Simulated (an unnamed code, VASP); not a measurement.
# ZnGeP2 in two plane-wave programs, part 2 of 2

One calculation is typed for both programs; each brings its own data sets. How far apart do they land? The cell is taken from a series of runs on this material, whose earlier steps may have relaxed, scaled, displaced or heated it; both programs get it as it stands.

VASP 6.6.1 and the unnamed code.

So far: Starting point; VASP: dielectric response, PBE.

## Step 3: unnamed code: dielectric response, PBE

Level of this step: the unnamed code beside VASP: Kohn-Sham DFT, plane waves, PBE (unnamed code).

The unnamed code runs on its default PAW (the set named soft_2) files.

The same cell, functional and mesh now go to the unnamed code, which takes its cutoff from its data sets.

input.yaml reads:

```yaml
crystal:
  lattice:
    - [-2.73, 2.73, 5.38]
    - [2.73, -2.73, 5.38]
    - [2.73, 2.73, -5.38]
  atoms:
    - { symbol: Zn, position: [0.0, 0.0, 0.0] }
    - { symbol: Zn, position: [0.75, 0.25, 0.5] }
    - { symbol: Ge, position: [0.5, 0.5, 0.0] }
    - { symbol: Ge, position: [0.25, 0.75, 0.5] }
    - { symbol: P, position: [0.375, 0.3778799897, 0.5028799897] }
    - { symbol: P, position: [0.6221200103, 0.125, 0.9971200103] }
    - { symbol: P, position: [0.875, 0.8721200103, 0.4971200103] }
    - { symbol: P, position: [0.1278799897, 0.625, 0.0028799897] }
kpoints:
  mp_grid: { grid: [6, 6, 6] }
hamiltonian:
  xc: pbe
scf:
  occupations: { method: fixed }
dielectric: {}
```

On the command line:

```bash
$ dft run input.yaml --threads 3 --pin off --max-ram 92160MiB --backend cuda --events-out ev --progress --plain --runs-dir out --devices 1 --max-vram 13GiB
```

Numbers of over 12 decimals in the logs are rounded to 6 here.

The log of the run:

```text
GPUs: using 1 of 1 available (devices: 1).
Engine: dft, x86_64-unknown-linux-gnu
Pseudopotentials: kind: paw
Pseudopotential: Zn, paw, valence charge 12, recommended cutoff 420 eV (normal), Zn.paw
Pseudopotential: Ge, paw, valence charge 14, recommended cutoff 420 eV (normal), Ge.paw
Pseudopotential: P, paw, valence charge 5, recommended cutoff 420 eV (normal), P.paw
Functional definition: PBE
  parameter kappa = 0.804
  parameter beta = 0.066725
  exchange = pbe_x(kappa = kappa, mu = beta*pi^2/3)
  correlation = pbe_c(beta = beta)
device memory: the entry about to start is reckoned to put 3.9 GiB on a device that reports 66.7 GiB free (of which the cap on the GPU budget leaves the run 13.0 GiB)
GPU FFT provider: cuFFT
GPU libraries: cuBLAS 13.8.2, cuFFT 12.4.0, cuSOLVER 12.3.4
Crystal: 8 atoms, lattice volume = 160.386 Å³
Basis set: ecut = 420 eV, 3081 PW (Γ), exchange–correlation on 96×96×96 points (8 copies of the dense FFT grid, shifted against one another)
Bands: 44, of which v1, the nominal top of the filled ones, is band 36 counted from 1 (35 counted from 0)
Symmetry: 8 space group operations
k-points: 112 of 216 (irreducible under 1 space group operation, time reversal used)
Non-local potential: Zn, projectors of the file, l = 0: 2, l = 1: 2, l = 2: 3, l = 3: 1
Non-local potential: Ge, projectors of the file, l = 0: 2, l = 1: 2, l = 2: 3, l = 3: 1
Non-local potential: P, projectors of the file, l = 0: 2, l = 1: 2, l = 2: 2
PAW form: soft (Blöchl's): semilocal exchange-correlation on the pseudo side does not see the compensation charge
PAW one-centre angular grid: Zn, 590 points (default); XC on 64 Gauss nodes
PAW one-centre angular grid: Ge, 590 points (default); XC on 64 Gauss nodes
PAW one-centre angular grid: P, 110 points (default); XC on 64 Gauss nodes
Initial density: superposition of atomic densities (neutral atoms: chi_scale 0, normalization atom), corrected by the library's trained network
Initial wavefunctions: pseudopotential atomic-orbital guess
GPU buffer pool allocated for 110592 grid points (all kernels)
GPU transforms: local potential and band sums: pruned to the plane-wave sphere, on 45×45×45
Functional: x = pbe(κ = 0.804, μ = 0.219515), c = pbe(β = 0.066725)
SCF iter   1: F=—  HF=-18252.579076 eV  |F-HF|=—  |Δ(HF+E_count)|=         —  Δρ=6.55e-4  dr2=3.75e-4  ethr=1.77e-3  ⟨swp⟩=5.1  Hψ=18754  notcnv=0  defer=593
preconditioner: auto → Resta (q_TF=auto, 2.387 Å⁻¹)  ε∞=4.0  [insulator: Δε(μ)=1.196 eV  Ē_g=14.480 eV  n_scr=36 (ndim 8)  ℏωp=24.9 eV  f_vac=0.007  ε∞_Penn≈4.0]
SCF iter   2: F=—  HF=-18252.575782 eV  |F-HF|=—  |Δ(HF+E_count)|=   3.29e-3  Δρ=3.97e-4  dr2=1.26e-4  ethr=5.21e-7  ⟨swp⟩=3.0  Hψ=11218  notcnv=0  defer=671
SCF iter   3: F=—  HF=-18252.575932 eV  |F-HF|=—  |Δ(HF+E_count)|=   1.50e-4  Δρ=1.28e-4  dr2=2.23e-5  ethr=1.75e-7  ⟨swp⟩=2.0  Hψ=8659  notcnv=0  defer=672
SCF iter   4: F=—  HF=-18252.575883 eV  |F-HF|=—  |Δ(HF+E_count)|=   4.98e-5  Δρ=5.46e-5  dr2=2.30e-6  ethr=3.09e-8  ⟨swp⟩=2.0  Hψ=8653  notcnv=0  defer=625
SCF iter   5: F=—  HF=-18252.575981 eV  |F-HF|=—  |Δ(HF+E_count)|=   9.85e-5  Δρ=2.14e-5  dr2=7.70e-7  ethr=3.20e-9  ⟨swp⟩=2.0  Hψ=7068  notcnv=0  defer=621
SCF iter   6: F=—  HF=-18252.575981 eV  |F-HF|=—  |Δ(HF+E_count)|=   2.98e-7  Δρ=1.80e-5  dr2=3.11e-7  ethr=1.07e-9  ⟨swp⟩=2.0  Hψ=7016  notcnv=0  defer=621
SCF iter   7: F=—  HF=-18252.575982 eV  |F-HF|=—  |Δ(HF+E_count)|=   2.47e-7  Δρ=2.40e-6  dr2=8.42e-9  ethr=4.31e-10  ⟨swp⟩=2.0  Hψ=7533  notcnv=0  defer=621
SCF iter   8: F=—  HF=-18252.575982 eV  |F-HF|=—  |Δ(HF+E_count)|=   8.89e-9  Δρ=7.92e-7  dr2=8.49e-10  ethr=1.17e-11  ⟨swp⟩=2.0  Hψ=7533  notcnv=0  defer=621
SCF iter   9: F=-18252.575982 eV  HF=-18252.575982 eV  |F-HF|=4.37e-11  |Δ(HF+E_count)|=  7.24e-10  Δρ=1.93e-7  dr2=8.46e-11  ethr=1.00e-12  ⟨swp⟩=11.0  Hψ=24824  notcnv=0
SCF 1 converged in 9 iterations: F = -18252.575982 eV  dr2 = 8.46e-11
  greatest PAW one-centre occupation: 0.998 electrons in one spin orbital (limit 2), on the Ge atom at site 3 (counted from 0), in its partial waves of l = 2
the response reads at least the filled bands of the reference SCF and the lowest empty band at each k-point, and that SCF's band table does not vouch for those bands. The notice of the band table in this run's record says why
device memory: the entry about to start is reckoned to put 1.0 GiB on a device that reports 62.1 GiB free (of which the cap on the GPU budget leaves the run 12.8 GiB)
NSCF: frozen V_eff on 1 k-points
device memory: the entry about to start is reckoned to put 1.0 GiB on a device that reports 61.9 GiB free (of which the cap on the GPU budget leaves the run 12.8 GiB)
NSCF: frozen V_eff on 1 k-points
device memory: the entry about to start is reckoned to put 1.0 GiB on a device that reports 61.7 GiB free (of which the cap on the GPU budget leaves the run 12.8 GiB)
NSCF: frozen V_eff on 1 k-points
device memory: the entry about to start is reckoned to put 1.0 GiB on a device that reports 61.8 GiB free (of which the cap on the GPU budget leaves the run 12.8 GiB)
NSCF: frozen V_eff on 1 k-points
device memory: the entry about to start is reckoned to put 0.1 GiB (of the 0.5 GiB reckoned in all, the device holds 0.4 GiB already) on a device that reports 61.7 GiB free (of which the cap on the GPU budget leaves the run 12.8 GiB)
device memory: the entry about to start is reckoned to put 3.8 GiB (of the 4.2 GiB reckoned in all, the device holds 0.4 GiB already) on a device that reports 61.7 GiB free (of which the cap on the GPU budget leaves the run 12.8 GiB)
DFPT response loops at Γ: preconditioner auto → Resta (q_TF=auto, 2.387 Å⁻¹)  ε∞=7.1 (no band partly filled); β = 1.00, the filter's whole step (`scf.mixing.beta` (0.50) is not read by the response loops at its default; to damp them type it under 1.00, their step now; it binds the ground state too); Broyden in place of MSR1
── the response to a field inside a basis, on 10×10×12 k-points: an SCF that follows is theirs, and a resumed run solves both again ──
device memory: the entry about to start is reckoned to put 1.7 GiB on a device that reports 66.4 GiB free (of which the cap on the GPU budget leaves the run 12.8 GiB)
GPU FFT provider: cuFFT
GPU libraries: cuBLAS 13.8.2, cuFFT 12.4.0, cuSOLVER 12.3.4
Bands: 37, of which v1, the nominal top of the filled ones, is band 36 counted from 1 (35 counted from 0)
k-points: 330
Initial density: handed on by an earlier stage of this run
Initial wavefunctions: pseudopotential atomic-orbital guess (no wavefunctions were taken with the density)
GPU buffer pool allocated for 110592 grid points (all kernels)
GPU transforms: band sums: pruned to the plane-wave sphere, on 45×45×45
Eigensolver: Dense (330 Hₖ)
SCF iter   1: F=—  HF=-18252.437258 eV  |F-HF|=—  |Δ(HF+E_count)|=         —  Δρ=3.52e-4  dr2=9.05e-5  ethr=1.00e-1
preconditioner: auto → Resta (q_TF=auto, 2.387 Å⁻¹)  ε∞=4.7  [insulator: Δε(μ)=1.270 eV  Ē_g=12.973 eV  n_scr=36 (ndim 8)  ℏωp=24.9 eV  f_vac=0.006  ε∞_Penn≈4.7]
SCF iter   2: F=—  HF=-18252.437280 eV  |F-HF|=—  |Δ(HF+E_count)|=   2.25e-5  Δρ=1.58e-4  dr2=2.21e-5  ethr=1.26e-7
SCF iter   3: F=—  HF=-18252.437290 eV  |F-HF|=—  |Δ(HF+E_count)|=   9.87e-6  Δρ=1.01e-4  dr2=8.90e-6  ethr=3.07e-8
SCF iter   4: F=—  HF=-18252.437294 eV  |F-HF|=—  |Δ(HF+E_count)|=   3.84e-6  Δρ=1.61e-5  dr2=5.78e-7  ethr=1.24e-8
SCF iter   5: F=-18252.437294 eV  HF=-18252.437294 eV  |F-HF|=7.88e-9  |Δ(HF+E_count)|=   2.11e-7  Δρ=6.70e-6  dr2=9.50e-8  ethr=8.02e-10
SCF 1 converged in 5 iterations: F = -18252.437294 eV  dr2 = 9.50e-8
  greatest PAW one-centre occupation: 0.998 electrons in one spin orbital (limit 2), on the Ge atom at site 2 (counted from 0), in its partial waves of l = 2
device memory: the entry about to start is reckoned to put 0.1 GiB (of the 1.4 GiB reckoned in all, the device holds 1.3 GiB already) on a device that reports 56.7 GiB free (of which the cap on the GPU budget leaves the run 11.8 GiB)
device memory: the entry about to start is reckoned to put 10.2 GiB on a device that reports 59.4 GiB free (of which the cap on the GPU budget leaves the run 12.5 GiB)
DFPT response loops at Γ: preconditioner auto → Resta (q_TF=auto, 2.387 Å⁻¹)  ε∞=6.9 (no band partly filled); β = 1.00, the filter's whole step (`scf.mixing.beta` (0.50) is not read by the response loops at its default; to damp them type it under 1.00, their step now; it binds the ground state too); Broyden in place of MSR1
SCF converged after 9 iterations
Free energy (F): -18252.575982 eV
Harris-Foulkes:  -18252.575982 eV  (|F-HF|=4.37e-11)
Internal energy: -18252.575982 eV  (E = F + TS)
E sigma→0 (E₀):  -18252.575982 eV
Fermi energy:    7.333455 eV
--- Per-component energies (eV) ---
  E_band       = -279.316125
  E_kinetic    = 765.599862
  E_local      = -9268.228121  (includes V_loc(G=0)·N_el)
  E_nonlocal   = 2195.799329
  E_hartree    = 3973.188877
  E_xc         = -672.695832
  E_vxc        = -477.751920  (∫ρ·V_xc dr)
  E_paw        = -9967.983110  (= ΣΔE_a)
  E_vpaw       = -1441.113310  (= ΣTr[D̂ρ^β])
  E_aug_tail   = -0.000049  (compensation charges beyond the density's cutoff)
  E_ewald      = -5278.256936
  E_smearing   = -0.000000  (= −TS)
  E_closure    = -0.000000  (closes the sum)
  Σ components = -18252.575982   (vs F -18252.575982, Δ=0.00e0)
--- Band table (eV; the first three rows and the last of 112) ---
  k-point 0: bands = [... 32 lower, 4.7604, 7.2519, 7.2519, 7.3335, 8.6616, 8.7343, 8.9508, 10.4788, ... 4 higher]
  k-point 1: bands = [... 32 lower, 5.0633, 5.6871, 6.6318, 7.1463, 9.0024, 9.3489, 10.2714, 10.4956, ... 4 higher]
  k-point 2: bands = [... 32 lower, 5.3880, 5.5406, 6.1250, 6.8471, 9.2162, 9.2907, 10.1078, 10.9850, ... 4 higher]
  k-point 111: bands = [... 32 lower, 5.4127, 5.4127, 5.9789, 5.9789, 8.5748, 8.5748, 8.8206, 8.8206, ... 4 higher]
--- Dielectric response (ions clamped): 3 representative field directions + reference, inside a basis on a mesh of 1200 k-points (Σ response iterations 12) ---
  ε∞ (high-frequency dielectric tensor):
       11.915354     0.000000    -0.000000
        0.000000    11.915354     0.000000
       -0.000000     0.000000    12.233263
  Born effective charges Z* (e; rows j = field, columns β = displacement):
    site 0:
         1.64724    0.08566    0.00000
        -0.08566    1.64724    0.00000
        -0.00000    0.00000    1.47263
    site 1:
         1.64724   -0.08566    0.00000
         0.08566    1.64724    0.00000
        -0.00000    0.00000    1.47263
    site 2:
         2.07595   -0.25470    0.00000
         0.25470    2.07595    0.00000
        -0.00000    0.00000    2.24828
    site 3:
         2.07595    0.25470   -0.00000
        -0.25470    2.07595    0.00000
         0.00000    0.00000    2.24828
    site 4:
        -1.75351    0.00000   -0.00000
         0.00000   -1.96969    0.08060
        -0.00000   -0.04698   -1.86046
    site 5:
        -1.96969   -0.00000   -0.08060
        -0.00000   -1.75351   -0.00000
         0.04698   -0.00000   -1.86046
    site 6:
        -1.75351    0.00000   -0.00000
         0.00000   -1.96969   -0.08060
        -0.00000    0.04698   -1.86046
    site 7:
        -1.96969    0.00000    0.08060
         0.00000   -1.75351   -0.00000
        -0.04698   -0.00000   -1.86046
  Z* charge neutrality: 1.784e-2 e pre-enforcement
  solved inside a basis spanned on kpoints, on 10×10×12 k-points transformed towards the longest dipole: ε∞ is read to err by 6.2e-2, Z* by 2.2e-2 e (field_mesh: kpoints solves on kpoints); Z* is corrected for what the basis lacks
```

The job ended after 2 min (1 × NVIDIA H100 80GB HBM3 (shared by up to 6 runs) with 3 threads of AMD EPYC 7R13 (Zen 3), shared host; peak memory 10 GiB).

## Step 4: Comparison

Known differences besides the potentials themselves: fixed occupations in the unnamed code, narrow Gaussian smearing in VASP; VASP's response is taken on the typed mesh, the unnamed code refines its own for the field response alone; the cutoff is 420 eV in the unnamed code and 410 eV in VASP. Total energies have different zeros and are not compared.

Compared:

```tsv
quantity	unnamed code	VASP	difference
ε∞ xx	11.92	12.07	-1.28 %
ε∞ yy	11.92	12.07	-1.28 %
ε∞ zz	12.23	12.48	-1.99 %
Born charge of Zn1 (mean of the diagonal) (e)	1.59	1.62	-0.03
Born charge of Ge3 (mean of the diagonal) (e)	2.13	2.14	-0.01
Born charge of P5 (mean of the diagonal) (e)	-1.86	-1.88	+0.02
```

## Step 5: What came out

- difference in ε∞ zz (dielectric response, PBE): -2.0 %

**Reading.** The difference in ε∞ zz is -2.0 % (dielectric response, PBE), within the 5 % picked in this series as the mark of a large difference. How closely two codes agree says nothing of how well the functional describes the real material.

[Lines on the potential files, build, host, timing and source positions are cut from VASP's logs without a mark.]

[Logs are printed without paths, hosts, clocks, repeated set-up lines and the standing remarks that a program may print on its own settings, such as how far it seeks lower states.]

[Hosts, paths, dates, database ids (printed as entryN), source tags and the programs' standing remarks are cut or masked in the printed files.]

[VASP runs that did not converge can be left out without a line of their own.]
